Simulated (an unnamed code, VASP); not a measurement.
# Te2Mo in two plane-wave programs, part 2 of 2

Aim: how closely do two programs agree when they are given the same cell, functional and k mesh?

VASP 6.6.1 and the unnamed code.

So far: Starting point; VASP: relaxation of cell and atoms, LDA.

**3. The unnamed code: relaxation of cell and atoms, LDA**

Level of this step: the unnamed code beside VASP: Kohn-Sham DFT, plane waves, LDA (unnamed code).

The unnamed code runs on its default PAW (the set named soft_2) files.

The same cell, functional (in two slightly different forms), mesh and smearing now go to the unnamed code, which takes its cutoff from its data sets.

Contents of input.yaml:

```yaml
crystal:
  lattice:
    - [3.4721054072, 0.0, 0.0]
    - [-1.7360527036, 3.0069314833, 0.0]
    - [0.0, 0.0, 23.0415079051]
  atoms:
    - { symbol: Te, position: [0.333333333, 0.666666667, 0.0708739377] }
    - { symbol: Te, position: [0.666666667, 0.333333333, 0.7729962667] }
    - { symbol: Te, position: [0.666666667, 0.333333333, 0.9291260623] }
    - { symbol: Te, position: [0.333333333, 0.666666667, 0.2270037333] }
    - { symbol: Mo, position: [0.333333333, 0.666666667, 0.8509271733] }
    - { symbol: Mo, position: [0.666666667, 0.333333333, 0.1490728267] }
hamiltonian:
  xc: lda
  pseudopotentials: { kind: paw }
kpoints:
  mp_grid: { grid: [8, 8, 1] }
scf:
  occupations: { method: gaussian, width: 0.02 }
relax:
  f_tol: 0.01
  max_steps: 60
  cell: { stress_tol: 0.05 }
output:
  forces: true
  stress: true
```

Launch:

```bash
dft run input.yaml --threads 4 --pin off --max-ram 9216MiB --backend cpu --events-out ev --progress --plain --runs-dir out
```

Numbers of over 12 decimals in the logs are rounded to 6 here.

The log of the run:

```text
Engine: dft, aarch64-unknown-linux-gnu
Pseudopotentials: kind: paw
Pseudopotential: Te, paw, valence charge 16, recommended cutoff 420 eV (normal), Te.paw
Pseudopotential: Mo, paw, valence charge 14, recommended cutoff 420 eV (normal), Mo.paw
Functional definition: SPW92
  exchange = slater_x
  correlation = pw_c
Crystal: 6 atoms, lattice volume = 240.562 Å³
Basis set: ecut = 420 eV, 4667 PW (Γ)
Bands: 56, of which v1, the nominal top of the filled ones, is band 46 counted from 1 (45 counted from 0)
Symmetry: 12 space group operations
Space group: P-3m1 (ITA 164), of the structure as read, at distance tolerance 6.2e-5 Å
k-points: 10 of 64
Non-local potential: Te, projectors of the file, l = 0: 2, l = 1: 2, l = 2: 2, l = 3: 2
Non-local potential: Mo, projectors of the file, l = 0: 3, l = 1: 2, l = 2: 2, l = 3: 1
PAW form: soft (Blöchl's): semilocal exchange-correlation on the pseudo side does not see the compensation charge
PAW frozen core: Te, regenerated for the run's functional, and the local potential with it (the file was generated under x = pbe(κ = 0.804, μ = 0.219515), c = pbe(β = 0.066725))
PAW frozen core: Mo, regenerated for the run's functional, and the local potential with it (the file was generated under x = pbe(κ = 0.804, μ = 0.219515), c = pbe(β = 0.066725))
PAW one-centre angular grid: Te, 590 points (default); XC on 64 Gauss nodes
PAW one-centre angular grid: Mo, 590 points (default); XC on 64 Gauss nodes
Initial density: superposition of atomic densities (neutral atoms: chi_scale 0, normalization atom), corrected by the library's trained network
Initial wavefunctions: pseudopotential atomic-orbital guess
Functional: x = slater, c = lda
SCF iter   1: F=—  HF=-36996.112807 eV  |F-HF|=—  |Δ(HF+E_count)|=         —  Δρ=5.93e-3  dr2=1.25e-1  ethr=1.77e-3  ⟨swp⟩=11.2  Hψ=2593  notcnv=0
preconditioner: auto → Resta (q_TF=auto, 2.324 Å⁻¹)  ε∞=4.7  [insulator: Δε(μ)=0.937 eV  Ē_g=7.508 eV  σ=0.020 eV  W_gap=1.00  n_scr=58 (ndim 8)  ℏωp=14.4 eV  f_vac=0.397  D(μ)=0.00/eV (n_scr^D=0)  ε∞_Penn≈4.7  vacuum switching on, ρ_ref=4.1e-3 e/Å³]
SCF iter   2: F=—  HF=-36996.102641 eV  |F-HF|=—  |Δ(HF+E_count)|=   1.02e-2  Δρ=3.19e-3  dr2=5.05e-2  ethr=1.35e-4  ⟨swp⟩=2.8  Hψ=869  notcnv=0  defer=30
SCF iter   3: F=—  HF=-36996.099035 eV  |F-HF|=—  |Δ(HF+E_count)|=   3.61e-3  Δρ=1.96e-3  dr2=7.17e-3  ethr=5.49e-5  ⟨swp⟩=2.5  Hψ=735  notcnv=0  defer=30
SCF iter   4: F=—  HF=-36996.098847 eV  |F-HF|=—  |Δ(HF+E_count)|=   1.88e-4  Δρ=6.98e-4  dr2=2.05e-3  ethr=7.79e-6  ⟨swp⟩=2.0  Hψ=716  notcnv=0  defer=30
SCF iter   5: F=—  HF=-36996.098729 eV  |F-HF|=—  |Δ(HF+E_count)|=   1.18e-4  Δρ=1.77e-4  dr2=9.58e-5  ethr=2.23e-6  ⟨swp⟩=2.0  Hψ=625  notcnv=0  defer=30
SCF iter   6: F=—  HF=-36996.098782 eV  |F-HF|=—  |Δ(HF+E_count)|=   5.28e-5  Δρ=5.58e-5  dr2=1.30e-5  ethr=1.04e-7  ⟨swp⟩=2.2  Hψ=717  notcnv=0  defer=30
SCF iter   7: F=—  HF=-36996.098784 eV  |F-HF|=—  |Δ(HF+E_count)|=   2.08e-6  Δρ=1.31e-5  dr2=1.63e-6  ethr=1.41e-8  ⟨swp⟩=2.1  Hψ=653  notcnv=0  defer=30
SCF iter   8: F=—  HF=-36996.098784 eV  |F-HF|=—  |Δ(HF+E_count)|=   2.29e-7  Δρ=4.70e-6  dr2=1.54e-7  ethr=1.77e-9  ⟨swp⟩=2.3  Hψ=798  notcnv=0  defer=30
SCF iter   9: F=-36996.098784 eV  HF=-36996.098784 eV  |F-HF|=6.35e-9  |Δ(HF+E_count)|=   5.13e-8  Δρ=1.74e-6  dr2=2.20e-8  ethr=1.09e-10  ⟨swp⟩=5.0  Hψ=1819  notcnv=0
SCF 1 converged in 9 iterations: F = -36996.098784 eV  dr2 = 2.20e-8
  greatest PAW one-centre occupation: 0.999 electrons in one spin orbital (limit 2), on the Te atom at site 3 (counted from 0), in its partial waves of l = 2
relax step   1: F+E_penalty+E_count = -36996.09878447 eV  Δ(F+E_penalty+E_count) = +0.000e0 eV  max|allowed force component| = 6.642e-2 eV/Å  Δτ_max = 0.0000 Å  P = -0.201 GPa  Ω = 240.562 Å³  (9 SCF iters, dr2 threshold 1.00e-7 eV, accepted)
[...]
relax step   2: F+E_penalty+E_count = -36996.09424682 eV  Δ(F+E_penalty+E_count) = +4.538e-3 eV  max|allowed force component| = 2.007e-1 eV/Å  Δτ_max = 0.0347 Å  P = +0.470 GPa  Ω = 240.465 Å³  energy of the carried Pulay correction = +1.362e-5 eV  (7 SCF iters, dr2 threshold 2.76e-7 eV, rejected (line search))
[...]
relax step   3: F+E_penalty+E_count = -36996.09941372 eV  Δ(F+E_penalty+E_count) = -6.292e-4 eV  max|allowed force component| = 2.096e-3 eV/Å  Δτ_max = 0.0036 Å  P = +0.021 GPa  Ω = 240.180 Å³  energy of the carried Pulay correction = +5.341e-5 eV  (10 SCF iters, accepted)
[...]
relax step   4: F+E_penalty+E_count = -36996.09936655 eV  Δ(F+E_penalty+E_count) = +4.717e-5 eV  max|allowed force component| = 2.097e-3 eV/Å  Δτ_max = 0.0000 Å  P = +0.021 GPa  Ω = 240.180 Å³  stress off target by 2.28e-2 GPa  SCF on the basis re-selected at this cell (its energy is not comparable with the rows above)  (4 SCF iters)
basis re-selected at this cell: Δ(F+E_penalty+E_count) = +4.717e-5 eV, ΔP = +0.000 GPa vs the last step (what re-selecting the basis moved, of the pressure what is left beyond the Pulay correction that the steps carried, after the strain that the cell walked since its last selection, with what the two solves' SCF thresholds leave and, on support functions, any second-order correction that the steps lacked; it is no m [...]
SCF converged after 4 iterations
Free energy (F): -36996.099367 eV
Harris-Foulkes:  -36996.099367 eV  (|F-HF|=8.73e-11)
Internal energy: -36996.099367 eV  (E = F + TS)
E sigma→0 (E₀):  -36996.099367 eV
Fermi energy:    6.173642 eV
--- Per-component energies (eV) ---
  E_band       = -1760.376185
  E_kinetic    = 1618.972765
  E_local      = -59745.487446  (includes V_loc(G=0)·N_el)
  E_nonlocal   = -920.153269
  E_hartree    = 29998.067124
  E_xc         = -863.801905
  E_vxc        = -881.464012  (∫ρ·V_xc dr)
  E_paw        = -24221.447382  (= ΣΔE_a)
  E_vpaw       = -1828.377868  (= ΣTr[D̂ρ^β])
  E_aug_tail   = -0.000643  (compensation charges beyond the density's cutoff)
  E_ewald      = 17134.091112
  E_core_change = 3.660277  (= ΣΔE_core)
  E_smearing   = -0.000000  (= −TS)
  E_closure    = 0.000000  (closes the sum)
  Σ components = -36996.099367   (vs F -36996.099367, Δ=0.00e0)
--- Forces (eV/Å), atoms counted from 1 ---
  atom   1  Te    -0.00000000    -0.00000000     0.00092790
  atom   2  Te    -0.00000000     0.00000000    -0.00209734
  atom   3  Te     0.00000000     0.00000000    -0.00092790
  atom   4  Te     0.00000000    -0.00000000     0.00209734
  atom   5  Mo    -0.00000000    -0.00000000    -0.00031509
  atom   6  Mo     0.00000000     0.00000000     0.00031509
  max |Σ_I F_I| component: 4.63e-18 eV/Å
--- Stress (GPa, compression-positive) ---
        0.022817       0.000000      -0.000000
        0.000000       0.022817      -0.000000
       -0.000000      -0.000000       0.017389
  P = ⅓ Tr σ = 0.0210 GPa (0.210 kbar)
--- Relaxed structure (3 steps of the walk, 2 accepted, 1 SCFs on fresh bases) ---
  F+E_penalty+E_count = -36996.09936655 eV   max|allowed force component| = 2.097e-3 eV/Å   (the final SCF, on the basis selected at the relaxed cell)
  cell:  # Å, volume = 240.1804 Å³
    - [3.469541, 0, 0]
    - [-1.734771, 3.004711, 0]
    - [0, 0, 23.038959]
  atoms:
    - { symbol: Te, position: [0.333333, 0.666667, 0.071029] }
    - { symbol: Te, position: [0.666667, 0.333333, 0.773116] }
    - { symbol: Te, position: [0.666667, 0.333333, 0.928971] }
    - { symbol: Te, position: [0.333333, 0.666667, 0.226884] }
    - { symbol: Mo, position: [0.333333, 0.666667, 0.850918] }
    - { symbol: Mo, position: [0.666667, 0.333333, 0.149082] }
```

It took 6.6 s on 4 threads of Arm Neoverse V1, shared host; peak memory 0.66 GiB; 25 s of CPU time.

**4. Differences**

Known differences besides the PAW data sets themselves: the two LDA forms differ slightly; both relaxations stop at a tolerance, which leaves soft axes loose, and VASP keeps its plane-wave basis; the data sets hold 92 valence electrons in the unnamed code (default PAW (the set named soft_2) files) and 52 in VASP; the cutoff is 420 eV in the unnamed code and 450 eV in VASP; the unnamed code makes its cores anew for this functional, VASP keeps those of its LDA data sets; the unnamed code adds a Pulay correction to the stress that steers its cell, VASP none. Total energies have different zeros and are not compared.

The two programs side by side:

```csv
quantity,unnamed code,VASP,difference
volume (Å³),240.18,240.44,-0.11 %
"edge a after relaxation, in the typed setting (Å)",3.470,3.471,-0.06 %
"edge c after relaxation, in the typed setting (Å)",23.039,23.038,+0.01 %
```

The walks stopped with 0.02 GPa left in the unnamed code and 0.00 GPa in VASP; each walk ends within a tolerance, so the volume difference is uncertain by about these residues over the bulk modulus, most in soft cells.

**5. Summary of results**

| Item | Value |
| --- | --- |
| difference in volume (relaxation of cell and atoms, LDA) | -0.11 % |

The difference in volume is -0.11 % (relaxation of cell and atoms, LDA), within the 1.2 % picked in this series as the mark of a large difference, as far as the stopping tolerances let one tell. How closely two codes agree says nothing of how well the functional describes the real material.

[Lines on the potential files, build, host, timing and source positions are cut from VASP's logs without a mark.]

[Logs are printed without paths, hosts, clocks, repeated set-up lines and the standing remarks that a program may print on its own settings, such as how far it seeks lower states.]

[Hosts, paths, dates, database ids (printed as entryN), source tags and the programs' standing remarks are cut or masked in the printed files.]
